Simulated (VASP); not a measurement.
# CaHN (I4mm) in VASP: a series of runs

Runs on CaHN. Level: r2SCAN. Tasks: single point, relaxation of cell and atoms.

All numbers are computed with VASP 6.6.1; they aren't measurements. Logs are shortened: lines on timing, memory, paths and dates and some standing lists are left out, and cuts for length are marked.

### Step 1. The crystal as given

Symmetry: I4mm, No. 107, tetragonal system. The conventional cell has a = 3.522 Å, b = 3.522 Å, c = 5.658 Å, α = 90.00°, β = 90.00°, γ = 90.00°. Ca (site symmetry 4mm) has 5 N at 2.30 to 2.55 Å and 5 H at 2.33 to 2.54 Å as nearest neighbours. H (site symmetry 4mm) is surrounded by 1 N at 1.03 Å. N (site symmetry 4mm) is surrounded by 1 H at 1.03 Å.

The cell comes from a database or a generator and needn't be the stable form of this composition.

### Step 2. Single point, r2SCAN

Input file POSCAR:

```
CaHN
1.0
   -1.7611093689      1.7611093689      2.8290032559
    1.7611093689     -1.7611093689      2.8290032559
    1.7611093689      1.7611093689     -2.8290032559
Ca H N
1 1 1
Direct
    0.0522402284      0.0522402284      0.0000000000
    0.6397477049      0.6397477049      0.0000000000
    0.4580130667      0.4580130667      0.0000000000
```

Input file INCAR.step1:

```
PREC = Accurate
ENCUT = 520
ISMEAR = 0
SIGMA = 0.02
LREAL = F
LASPH = T
NELM = 100
NBANDS = 15
GGA = PE
ALGO = Normal
EDIFF = 1E-4
LWAVE = T
LCHARG = F
```

Input file INCAR.step2:

```
PREC = Accurate
ENCUT = 520
EDIFF = 1E-6
ISMEAR = 0
SIGMA = 0.02
LREAL = F
LASPH = T
NELM = 100
ALGO = Normal
ISIF = 2
LWAVE = F
LCHARG = F
METAGGA = R2SCAN
LMIXTAU = T
NBANDS = 15
ISTART = 1
```

Input file KPOINTS:

```
Automatic mesh
0
Gamma
  10 10 10
```

Potentials or basis: VASP PAW PBE potentials, release 64 (Ca_sv, H, N).

On the command line:

```
$ cat potpaw_PBE.64/Ca_sv/POTCAR potpaw_PBE.64/H/POTCAR potpaw_PBE.64/N/POTCAR > POTCAR
$ cp INCAR.step1 INCAR
$ mpirun -np 1 vasp_std > vasp.out
$ cp INCAR.step2 INCAR
$ mpirun -np 1 vasp_std > vasp.out
```

OUTCAR:

```text
PREC = Accurate
   ENCUT = 520
   EDIFF = 1E-6
   ISMEAR = 0
   LREAL = F
   LASPH = T
   NELM = 100
   ISIF = 2
   METAGGA = R2SCAN
   ISTART = 1

 ion  position               nearest neighbor table
   1  0.052  0.052  0.000-   3 2.30
   2  0.640  0.640  0.000-   3 1.03
   3  0.458  0.458  0.000-   2 1.03   1 2.30

  LATTYP: Found a body centered tetragonal cell.
 ALAT       =     3.5222187378
 C/A-ratio  =     1.6063756777

  Lattice vectors:

 A1 = (  -1.7611093689,   1.7611093689,   2.8290032559)
 A2 = (   1.7611093689,  -1.7611093689,   2.8290032559)
 A3 = (   1.7611093689,   1.7611093689,  -2.8290032559)

Analysis of symmetry for initial positions (statically):
=====================================================================
 Subroutine PRICEL returns:
 Original cell was already a primitive cell.

 Routine SETGRP: Setting up the symmetry group for a
 body centered tetragonal supercell.

 Subroutine GETGRP returns: Found  8 space group operations
 (whereof  8 operations were pure point group operations)
 out of a pool of 16 trial point group operations.

The static configuration has the point symmetry C_4v.

Analysis of symmetry for dynamics (positions and initial velocities):
=====================================================================
 Subroutine PRICEL returns:
 Original cell was already a primitive cell.

 Routine SETGRP: Setting up the symmetry group for a
 body centered tetragonal supercell.

 Subroutine GETGRP returns: Found  8 space group operations
 (whereof  8 operations were pure point group operations)
 out of a pool of 16 trial point group operations.

The dynamic configuration has the point symmetry C_4v.

 Subroutine INISYM returns: Found  8 space group operations
 (whereof  8 operations are pure point group operations),
 and found     1 'primitive' translations

----------------------------------------------------------------------------------------

                                     Primitive cell

  volume of cell :      35.0967

  direct lattice vectors                    reciprocal lattice vectors
    -1.761109369  1.761109369  2.829003256     0.000000000  0.283911953  0.176740694
     1.761109369 -1.761109369  2.829003256     0.283911953  0.000000000  0.176740694
     1.761109369  1.761109369 -2.829003256     0.283911953  0.283911953  0.000000000

  length of vectors
     3.769120831  3.769120831  3.769120831     0.334429768  0.334429768  0.401512134

  position of ions in fractional coordinates (direct lattice)
     0.052240228  0.052240228  0.000000000
     0.639747705  0.639747705  0.000000000
     0.458013067  0.458013067  0.000000000

  ion indices of the primitive-cell ions
   primitive index   ion index
                 1           1
                 2           2
                 3           3

----------------------------------------------------------------------------------------

 KPOINTS: Automatic mesh

Automatic generation of k-mesh.
 Grid dimensions read from file:
 generate k-points for:   10   10   10

 Generating k-lattice:

  Cartesian coordinates                     Fractional coordinates (reciprocal lattice)
     0.000000000  0.028391195  0.017674069     0.100000000  0.000000000 -0.000000000
     0.028391195  0.000000000  0.017674069     0.000000000  0.100000000 -0.000000000
     0.028391195  0.028391195  0.000000000     0.000000000  0.000000000  0.100000000

  Length of vectors
     0.033442977  0.033442977  0.040151213

  Shift w.r.t. Gamma in fractional coordinates (k-lattice)
     0.000000000  0.000000000  0.000000000

 Subroutine IBZKPT returns following result:
 ===========================================

 Found    102 irreducible k-points:

 Following reciprocal coordinates:
            Coordinates               Weight
  0.000000  0.000000  0.000000      1.000000
  0.100000 -0.000000  0.000000      8.000000
  0.200000 -0.000000  0.000000      8.000000
  0.300000 -0.000000  0.000000      8.000000
  0.400000 -0.000000  0.000000      8.000000
  0.500000 -0.000000  0.000000      4.000000
[... 16 lines left out ...]
  0.300000  0.300000  0.000000      8.000000
  0.400000  0.300000  0.000000     16.000000
 [... further k-points ...]
   k-points           NKPTS =    102   k-points in BZ     NKDIM =    102   number of bands    NBANDS=     15
   number of dos      NEDOS =    301   number of ions     NIONS =      3
   total plane-waves  NPLWV =  21952
   dimension x,y,z NGX =    28 NGY =   28 NGZ =   28
   dimension x,y,z NGXF=    56 NGYF=   56 NGZF=   56
   ions per type =               1   1   1
   NGX,Y,Z   is equivalent  to a cutoff of  12.35, 12.35, 12.35 a.u.
   NGXF,Y,Z  is equivalent  to a cutoff of  24.70, 24.70, 24.70 a.u.
 SYSTEM =  unknown system
   PREC   = accura    normal or accurate (medium, high low for compatibility)
   ISTART =      1    job   : 0-new  1-cont  2-samecut
   ICHARG =      0    charge: 1-file 2-atom 10-const
   ISPIN  =      1    spin polarized calculation?
   LNONCOLLINEAR =      F non collinear calculations
   LSORBIT =      F    spin-orbit coupling
   LASPH  =      T    aspherical Exc in radial PAW
   ENCUT  =  520.0 eV  38.22 Ry    6.18 a.u.   7.01  7.01  7.01*2*pi/ulx,y,z
   NELM   =    100;   NELMIN=  2; NELMDL=  0     # of ELM steps
   EDIFF  = 0.1E-05   stopping-criterion for ELM
   LREAL  =      F    real-space projection
   EDIFFG = 0.1E-04   stopping-criterion for IOM
   NSW    =      0    number of steps for IOM
   IBRION =     -1    ionic relax: 0-MD 1-quasi-New 2-CG
   NFREE  =      0    steps in history (QN), initial steepest desc. (CG)
   ISIF   =      2    stress and relaxation
   ISYM   =      2    0-nonsym 1-usesym 2-fastsym
   POTIM  = 0.5000    time-step for ionic-motion
   TEBEG  =    0.0;   TEEND  =   0.0 temperature during run
   PSTRESS=    0.0 pullay stress
   NELECT =      16.0000    total number of electrons
   NUPDOWN=      -1.0000    fix difference up-down
   EMIN   =  10.00;   EMAX   =-10.00  energy-range for DOS
   EFERMI =   0.00;   METHOD = LEGACY
   ISMEAR =     0;   SIGMA  =   0.02  broadening in eV -4-tet -1-fermi 0-gaus
   EFERMI_NEDOS =   21; number of points for ismear=-14 and -15
   IALGO  =     38    algorithm
   IMIX   =      4    mixing-type and parameters
     AMIX     =   0.40;   BMIX     =  1.00
     AMIX_MAG =   1.60;   BMIX_MAG =  1.00
  volume/ion in A,a.u.               =      11.70        78.95
  Fermi-wavevector in a.u.,A,eV,Ry     =   1.259968  2.380994 21.599507  1.587519
  Thomas-Fermi vector in A             =   2.393501
   LORBIT       =      0    0 simple, 1 ext, 2 COOP (PROOUT), +10 PAW based schemes
   METAGGA = R2SCAN    functional components
   LHFCALC =     F    Hartree Fock is set to
   AEXX    =    0.0000 exact exchange contribution
   IVDW    =     0    specifies the selected vdW correction
   LEPSILON=     F    determine dielectric tensor
   LRPA    =     F    only Hartree local field effects (RPA)
 non-spin polarized calculation
 Gauss-broadening in eV      SIGMA  =   0.02
  energy-cutoff  :      520.00
  volume of cell :       35.10
 maximum number of plane-waves:       966
   NGX = 15   NGY = 15   NGZ = 15

 number of electron      15.9999997 magnetization

 Free energy of the ion-electron system (eV)
  ---------------------------------------------------
  ext. energy  EPLUGINS =         0.00000000
  ---------------------------------------------------
  free energy    TOTEN  =       -22.29822698 eV

  energy without entropy =      -22.29822698  energy(sigma->0) =      -22.29822698

 E-fermi :   2.6759     XC(G=0): -10.4055

 val. band max:        2.4901940346   @ k =   0.0000   0.0000   0.0000
 cond. band min:       5.2498545442   @ k =   0.0000   0.0000   0.0000
 fundamental gap:      2.7596605096
 Fermi energy:         2.6759433944

 k-point     1 :       0.0000    0.0000    0.0000
  band No.  band energies     occupation
      1     -38.0583      2.00000
      2     -18.2051      2.00000
      3     -18.0551      2.00000
      4     -18.0551      2.00000
      5     -12.5751      2.00000
      6      -1.3336      2.00000
      7       2.4902      2.00000
      8       2.4902      2.00000
      9       5.2499      0.00000
     10       7.4174      0.00000
     11       8.5184      0.00000
     12       8.5184      0.00000
     13       8.5900      0.00000
     14       9.4998      0.00000
     15      15.2916      0.00000

 k-point     2 :       0.1000   -0.0000    0.0000
  band No.  band energies     occupation
      1     -38.0544      2.00000
      2     -18.2244      2.00000
      3     -18.0952      2.00000
      4     -18.0554      2.00000
      5     -12.4905      2.00000
      6      -1.4525      2.00000
      7       2.1637      2.00000
      8       2.4051      2.00000
      9       5.6487      0.00000
     10       7.4696      0.00000
     11       8.1606      0.00000
     12       8.4299      0.00000
     13       9.2350      0.00000
     14       9.8779      0.00000
     15      15.5926      0.00000

 k-point     3 :       0.2000   -0.0000    0.0000
  band No.  band energies     occupation
      1     -38.0442      2.00000
      2     -18.3093      2.00000
      3     -18.1601      2.00000
      4     -18.0560      2.00000
      5     -12.2722      2.00000
      6      -1.7600      2.00000
      7       1.5359      2.00000
      8       2.1854      2.00000
      9       6.3860      0.00000
     10       7.6290      0.00000
     11       8.3420      0.00000
     12       8.5024      0.00000
     13       9.9927      0.00000
     14      10.5700      0.00000
     15      15.7902      0.00000
[... 343 lines left out ...]
 k-point    23 :       0.3000    0.3000    0.0000
  band No.  band energies     occupation
      1     -38.0096      2.00000
      2     -18.4569      2.00000
      3     -18.2490      2.00000
      4     -18.1991      2.00000
      5     -11.9065      2.00000
      6      -2.3577      2.00000
      7       1.0815      2.00000
      8       1.2995      2.00000
      9       7.5439      0.00000
     10       8.6455      0.00000
     11       9.5334      0.00000
     12       9.8461      0.00000
     13      10.8139      0.00000
     14      12.3008      0.00000
     15      13.1114      0.00000

 k-point    24 :       0.4000    0.3000    0.0000
  band No.  band energies     occupation
      1     -38.0046      2.00000
      2     -18.4382      2.00000
      3     -18.2841      2.00000
      4     -18.2104      2.00000
      5     -11.9450      2.00000
      6      -2.1695      2.00000
      7       0.9655      2.00000
      8       1.2926      2.00000
      9       7.0119      0.00000
     10       8.8227      0.00000
     11       9.3030      0.00000
     12      10.2129      0.00000
     13      10.8984      0.00000
     14      12.4087      0.00000
     15      13.7513      0.00000

 [... further k-points ...]
[... 5 lines left out ...]
  --------------------------------------------------------------------------------------
  -------------------------------------------------------------------------------------
  Total        0.1006639      0.1006639      0.2383117      0.0000000     -0.0000000      0.0000000
  in kB        4.5953468      4.5953468     10.8790218      0.0000000     -0.0000000      0.0000000
  external PRESSURE =       6.6899051 kB  Pullay stress =       0.0000000 kB

 VOLUME and BASIS-vectors are now :
 -----------------------------------------------------------------------------
  energy-cutoff  :      520.00
  volume of cell :       35.10
      direct lattice vectors                 reciprocal lattice vectors
    -1.761109369  1.761109369  2.829003256     0.000000000  0.283911953  0.176740694
     1.761109369 -1.761109369  2.829003256     0.283911953  0.000000000  0.176740694
     1.761109369  1.761109369 -2.829003256     0.283911953  0.283911953  0.000000000

 POSITION                                       TOTAL-FORCE (eV/Angst)
 -----------------------------------------------------------------------------------
      0.00000      0.00000      0.29558        -0.000000     -0.000000     -0.046747
      0.00000      0.00000      3.61970         0.000000      0.000000      0.096496
      0.00000      0.00000      2.59144        -0.000000     -0.000000     -0.049749
 -----------------------------------------------------------------------------------
    total drift:                               -0.000000     -0.000000     -0.003904

  FREE ENERGIE OF THE ION-ELECTRON SYSTEM (eV)
  ---------------------------------------------------
  free  energy   TOTEN  =       -22.2982269776 eV

  energy  without entropy=      -22.2982269776  energy(sigma->0) =      -22.29822698
```

Wall time 4.3 min (1 thread of Intel Xeon Platinum 8259CL at 2.50GHz (Skylake/Cascade Lake), shared host); peak memory 0.21 GiB.

Results:

| Property | Result |
| --- | --- |
| Free energy | -22.2982 eV |
| Pressure | 0.7 GPa |
| Largest force | 0.096 eV/Å |
| Band gap on the k mesh | 2.76 eV, direct |

Forces on the atoms (eV/Å):
```
Ca   0.000  0.000 -0.047
H    0.000  0.000  0.096
N    0.000  0.000 -0.050
```

Stress tensor (GPa, compression positive):
```
0.46 0.00 0.00
0.00 0.46 0.00
0.00 0.00 1.09
```

Caveat: the PAW data sets were made with another functional, which shifts forces and pressure a little. A k mesh can miss the band edges.

### Step 3. Relaxation of cell and atoms, r2SCAN

This run uses another cell than the first one, of 11.78 Å³/atom, 1.007 times its volume.

Input file POSCAR:

```
CaHN
1.0
   -1.7640407162      1.7640407162      2.8390341091
    1.7640407162     -1.7640407162      2.8390341091
    1.7640407162      1.7640407162     -2.8390341091
Ca H N
1 1 1
Direct
    0.0517159100      0.0517159100      0.0000000000
    0.6399354400      0.6399354400      0.0000000000
    0.4583496500      0.4583496500      0.0000000000
```

Input file INCAR.step1:

```
PREC     = Accurate       # precision mode
ENCUT    = 600            # plane-wave cutoff, eV
ISMEAR   = 0              # smearing method
SIGMA    = 0.02           # smearing width, eV
LREAL    = False          # projectors in reciprocal space
LASPH    = True           # aspherical terms in the spheres
NELM     = 100            # most SCF steps
GGA      = PE             # functional
ALGO     = Normal         # electronic algorithm
EDIFF    = 1E-4           # SCF threshold, eV
LWAVE    = True           # write WAVECAR
LCHARG   = False          # write CHGCAR
```

Input file INCAR.step2:

```
PREC     = Accurate       # precision mode
ENCUT    = 600            # plane-wave cutoff, eV
EDIFF    = 1E-6           # SCF threshold, eV
ISMEAR   = 0              # smearing method
SIGMA    = 0.02           # smearing width, eV
LREAL    = False          # projectors in reciprocal space
LASPH    = True           # aspherical terms in the spheres
NELM     = 100            # most SCF steps
ALGO     = Normal         # electronic algorithm
ISIF     = 3              # what is computed and relaxed
LWAVE    = False          # write WAVECAR
LCHARG   = False          # write CHGCAR
METAGGA  = R2SCAN         # meta-GGA
LMIXTAU  = True         
IBRION   = 2              # ionic algorithm
NSW      = 100            # ionic steps
EDIFFG   = -0.005         # ionic threshold
ISTART   = 1
```

Input file KPOINTS:

```
regular mesh
0
Gamma
  10 10 10
```

Potentials or basis: VASP PAW PBE potentials, release 64 (Ca_sv, H, N).

On the command line:

```
$ cat potpaw_PBE.64/Ca_sv/POTCAR potpaw_PBE.64/H/POTCAR potpaw_PBE.64/N/POTCAR > POTCAR
$ cp INCAR.step1 INCAR
$ mpirun -np 1 vasp_std > vasp.out
$ cp INCAR.step2 INCAR
$ mpirun -np 1 vasp_std > vasp.out
```

It took 11 min on 1 thread of Intel Xeon Platinum 8259CL at 2.50GHz (Skylake/Cascade Lake), shared host; peak memory 0.23 GiB.

Results (log left out):

```yaml
Free_energy: -22.3011 eV
Relaxed_volume: 11.79 Å³/atom
Relaxed_cell: a = 3.779 Å, b = 3.779 Å, c = 3.779 Å, α = 124.30°, β = 124.30°, γ = 82.70°
Space_group_after_relaxing_to_0.05_Å: I4mm (No. 107)
Energy_gained_by_relaxing: 0.0 meV/atom
Ionic_steps: 4
Pressure_after_relaxing: 0.0 GPa
Largest_force_after_relaxing: 0.005 eV/Å
Band_gap_on_the_k_mesh: 2.71 eV, direct
```

Forces in eV/Å, atoms in the order of the input:
```
Ca   0.000  0.000 -0.004
H    0.000  0.000  0.005
N    0.000  0.000 -0.001
```

Final structure:
```
Ca H N
1.0
    -1.76540    1.76540    2.83672
     1.76540   -1.76540    2.83672
     1.76540    1.76540   -2.83672
Ca H N
1 1 1
Direct
  0.05181 0.05181 0.00000
  0.63992 0.63992 0.00000
  0.45827 0.45827 0.00000
```

Levels at points of the mesh, in eV from the valence-band top:
```
           k point  band 6  band 7  band 8  band 9  band 10  band 11
(0.00, 0.00, 0.00)   -3.82    0.00    0.00    2.71     4.91     5.99
(0.50, 0.00, 0.00)   -5.04   -2.03   -0.85    4.86     6.27     7.21
(0.50, 0.50, 0.00)   -4.06   -1.57   -1.07    3.78     4.99     7.47
(0.50, 0.50, 0.50)   -5.08   -0.16   -0.16    3.29     5.26     7.58
```

Caveat: the PAW data sets were made with another functional, which shifts forces and pressure a little. r2SCAN opens gaps a little over a GGA but as a rule still falls short of measured ones.
